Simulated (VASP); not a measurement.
Write the native input for VASP 6.6.1 that does the following.

```yaml
Task: single point
Functional: PBEsol
Potentials_or_basis: VASP PAW PBE potentials, release 64 (Eu, As, Cu)
Cutoff: 520 eV
k_mesh: 7 × 7 × 4
Occupations: fermi-dirac, width 0.05 eV
Spin: collinear spin, ferromagnetic start
Starting_moments: "[7.0, 7.0, 0.0, 0.0, 0.6, 0.6] μB"
Dipole_correction: no
Further_INCAR_settings: ALGO = Normal; EDIFF = 1e-07; NBANDS = 46
```

The structure of EuCuAs lies in POSCAR:

```
EuCuAs
1.0
    4.2811427826      0.0000000000      0.0000000000
   -2.1405713913      3.7075784069      0.0000000000
    0.0000000000      0.0000000000      8.4974495405
Eu As Cu
2 2 2
Direct
    0.0000000000      0.0000000000      0.0000000000
    0.0000000000      0.0000000000      0.5000000000
    0.6666666667      0.3333333333      0.7500000000
    0.3333333333      0.6666666667      0.2500000000
    0.3333333333      0.6666666667      0.7500000000
    0.6666666667      0.3333333333      0.2500000000
```

One way to write it, as run:

INCAR

```
PREC = Accurate
ENCUT = 520
EDIFF = 1E-7
ISMEAR = -1
SIGMA = 0.05
LREAL = False
LASPH = True
NELM = 150
ALGO = Normal
ISIF = 2
LWAVE = False
LCHARG = False
ISPIN = 2
MAGMOM = 7 7 0 0 0.6 0.6
LORBIT = 11
LMAXMIX = 6
GGA = PS
NBANDS = 46
```

KPOINTS

```
Automatic mesh
0
Gamma
  7 7 4
```

Potentials or basis: VASP PAW PBE potentials, release 64 (Eu, As, Cu).

Run with:

```console
$ cat potpaw_PBE.64/Eu/POTCAR potpaw_PBE.64/As/POTCAR potpaw_PBE.64/Cu/POTCAR > POTCAR
$ mpirun -np 1 vasp_std > vasp.out
```

It gave:

```yaml
Pressure: -6.8 GPa
Band_gap_on_the_k_mesh: zero (filled and empty bands overlap)
Net_moment: 14.03 μB per cell
Site_moments: Eu +6.57; As -0.05; Cu +0.00 μB
Valence_electrons_inside_the_program's_atomic_spheres: Eu 14.67; As 2.77; Cu 9.97
```

Caveat: the cell stands under tension; the PAW data sets were made with another functional, which shifts forces and pressure a little; spin-orbit coupling is left out, which moves the levels of the heavy elements; semilocal functionals describe open f shells poorly, which spoils levels, moments and volumes.

Run time: 69 min on 1 thread of AMD EPYC 7R13, with other jobs on the host, peak memory 0.47 GiB.
